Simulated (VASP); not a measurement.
# Cs3Bi (Fm-3m) in VASP: a series of runs, part 2 of 2

VASP 6.6.1. Earlier steps stand in the parts before.

## (4) Relaxation of cell and atoms, LDA

INCAR

```
PREC = Accurate
ENCUT = 500
EDIFF = 1E-7
ISMEAR = -1
SIGMA = 0.1
LREAL = F
LASPH = T
NELM = 120
ALGO = Normal
ISIF = 3
LWAVE = F
LCHARG = F
IBRION = 2
NSW = 80
EDIFFG = -0.005
GGA_COMPAT = F
NELMIN = 4
```

KPOINTS

```
regular mesh
0
Gamma
  4 4 4
```

POSCAR

```
Cs3Bi
1.0
    0.0000000000      4.6965938200      4.6965938200
    4.6965938200      0.0000000000      4.6965938200
    4.6965938200      4.6965938200      0.0000000000
Cs Bi
3 1
Direct
    0.2500000000      0.2500000000      0.2500000000
    0.7500000000      0.7500000000      0.7500000000
    0.5000000000      0.5000000000      0.5000000000
    0.0000000000      0.0000000000      0.0000000000
```

Potentials or basis: VASP PAW LDA potentials, release 64 (Cs_sv, Bi_d).

On the command line:

```bash
cat potpaw_LDA.64/Cs_sv/POTCAR potpaw_LDA.64/Bi_d/POTCAR > POTCAR
mpirun -np 1 vasp_std > vasp.out
```

OUTCAR:

```text
PREC = Accurate
   ENCUT = 500
   EDIFF = 1E-7
   ISMEAR = -1
   LREAL = F
   LASPH = T
   NELM = 120
   ISIF = 3
   IBRION = 2
   NSW = 80
   EDIFFG = -0.005
   NELMIN = 4

 ion  position               nearest neighbor table
   1  0.250  0.250  0.250-
   2  0.750  0.750  0.750-
   3  0.500  0.500  0.500-
   4  0.000  0.000  0.000-

  LATTYP: Found a face centered cubic cell.
 ALAT       =     9.3931876400

  Lattice vectors:

 A1 = (   0.0000000000,   4.6965938200,   4.6965938200)
 A2 = (   4.6965938200,   0.0000000000,   4.6965938200)
 A3 = (   4.6965938200,   4.6965938200,   0.0000000000)

Analysis of symmetry for initial positions (statically):
[... 167 lines left out ...]
  -------------------------------------------------------------------------------------
  Total       -1.6855283     -1.6855283     -1.6855283     -0.0000000     -0.0000000      0.0000000
  in kB      -13.0336970    -13.0336970    -13.0336970     -0.0000000     -0.0000000      0.0000000
  external PRESSURE =     -13.0336970 kB  Pullay stress =       0.0000000 kB
[... 101 lines left out ...]
--------------------------------------- Ionic step        4  -------------------------------------------

 number of electron      42.0000003 magnetization

 Free energy of the ion-electron system (eV)
  ---------------------------------------------------
  ext. energy  EPLUGINS =         0.00000000
  ---------------------------------------------------
  free energy    TOTEN  =        -9.36693377 eV

  energy without entropy =       -9.36131123  energy(sigma->0) =       -9.36412250

 E-fermi :   3.4436     XC(G=0):  -8.5632

 val. band max:        3.0659256960   @ k =   0.5000   0.5000   0.0000
 cond. band min:       3.5951927274   @ k =   0.0000   0.0000   0.0000
 fundamental gap:      0.5292670314
 Fermi energy:         3.4436123683

 k-point     1 :       0.0000    0.0000    0.0000
  band No.  band energies     occupation
      1     -20.3056      2.00000
      2     -19.4362      2.00000
      3     -19.3903      2.00000
      4     -17.8835      2.00000
      5     -17.8835      2.00000
      6     -17.8835      2.00000
[... 244 lines left out ...]
  FREE ENERGIE OF THE ION-ELECTRON SYSTEM (eV)
  ---------------------------------------------------
  free  energy   TOTEN  =        -9.3669337683 eV

  energy  without entropy=       -9.3613112339  energy(sigma->0) =       -9.36412250

 reached required accuracy - stopping structural energy minimisation
```

CONTCAR:

```text
Cs3Bi
   1.00000000000000
    -0.0000000000000000    4.4820957222447095    4.4820957222447095
     4.4820957222447095   -0.0000000000000000    4.4820957222447095
     4.4820957222447095    4.4820957222447095    0.0000000000000000
  Cs              Bi
     3     1
Direct
     0.2500000000000000    0.2500000000000000    0.2500000000000000
     0.7500000000000000    0.7500000000000000    0.7500000000000000
     0.5000000000000000    0.5000000000000000    0.5000000000000000
     0.0000000000000000    0.0000000000000000    1.0000000000000000

  0.00000000E+00  0.00000000E+00  0.00000000E+00
  0.00000000E+00  0.00000000E+00  0.00000000E+00
  0.00000000E+00  0.00000000E+00  0.00000000E+00
  0.00000000E+00  0.00000000E+00  0.00000000E+00
```

It took 2.3 min on 1 thread of AMD EPYC (Zen 3), shared host; peak memory 0.25 GiB.

What came out:

```yaml
Free_energy: -9.3669 eV
Relaxed_volume: 45.02 Å³/atom
Relaxed_cell: a = 6.339 Å, b = 6.339 Å, c = 6.339 Å, α = 60.00°, β = 60.00°, γ = 60.00°
Space_group_after_relaxing_to_0.1_Å: Fm-3m (No. 225)
Energy_gained_by_relaxing: 31.2 meV/atom
Ionic_steps: 4
Pressure_after_relaxing: 0.0 GPa
Band_gap_on_the_k_mesh: 0.53 eV (least direct gap 0.96 eV)
```

The path:
| step | energy change (eV) | largest force (eV/Å) | pressure (GPa) | volume (Å³) |
| --- | --- | --- | --- | --- |
| 1 | 0.0000 | 0.0000 | -1.30 | 207.19 |
| 2 | -0.0839 | 0.0000 | -0.84 | 194.81 |
| 3 | -0.1247 | 0.0000 | -0.09 | 181.50 |
| 4 | -0.1250 | 0.0000 | 0.01 | 180.08 |

Final structure:
```yaml
crystal:
  lattice:
    - [0.00000, 4.48210, 4.48210]
    - [4.48210, 0.00000, 4.48210]
    - [4.48210, 4.48210, 0.00000]
  atoms:
    - { symbol: Cs, position: [0.25000, 0.25000, 0.25000] }
    - { symbol: Cs, position: [0.75000, 0.75000, 0.75000] }
    - { symbol: Cs, position: [0.50000, 0.50000, 0.50000] }
    - { symbol: Bi, position: [0.00000, 0.00000, 0.00000] }
```

Levels at points of the mesh, in eV from the valence-band top:
| k point | band 18 | band 19 | band 20 | band 21 | band 22 | band 23 | band 24 | band 25 |
| --- | --- | --- | --- | --- | --- | --- | --- | --- |
| (0.00, 0.00, 0.00) | -9.07 | -0.53 | -0.53 | -0.53 | 0.53 | 0.89 | 0.89 | 3.26 |
| (0.50, 0.00, 0.00) | -8.52 | -0.89 | -0.61 | -0.61 | 2.20 | 2.49 | 2.49 | 3.02 |
| (0.50, 0.50, 0.00) | -8.53 | -0.96 | 0.00 | 0.00 | 0.96 | 1.34 | 2.30 | 2.57 |

Caveat: spin-orbit coupling is left out, which moves the levels of the heavy elements. A k mesh can miss the band edges.

## (5) Overview

```tsv
task	level	potentials or basis	cell	gap on the mesh (eV)	pressure (GPa)	relaxed volume (Å³/atom)
relaxation of cell and atoms	PBEsol+D3(BJ)	VASP PAW PBE potentials, release 64 (Cs_sv, Bi_d)	relaxed from a = 6.642 Å, angles 60.0°, 4 atoms	0.67	0.0	44.30
single point	PBEsol+D3(BJ)	VASP PAW PBE potentials, release 64 (Cs_sv, Bi_d)	a = 6.301 Å, angles 60.0°, 4 atoms	0.67	0.0	-
relaxation of cell and atoms	LDA	VASP PAW LDA potentials, release 64 (Cs_sv, Bi_d)	relaxed from a = 6.642 Å, angles 60.0°, 4 atoms	0.53	0.0	45.02
```

Alike in all rows: no spin polarisation; k mesh 4 × 4 × 4; cutoff (eV) 500; smearing fermi-dirac 0.1 eV.

Caveats: spin-orbit coupling is left out, which moves the levels of the heavy elements; the PAW data sets were made with another functional, which shifts forces and pressure a little (at least some runs).

Absolute energies hang on the potentials; compare differences alone.
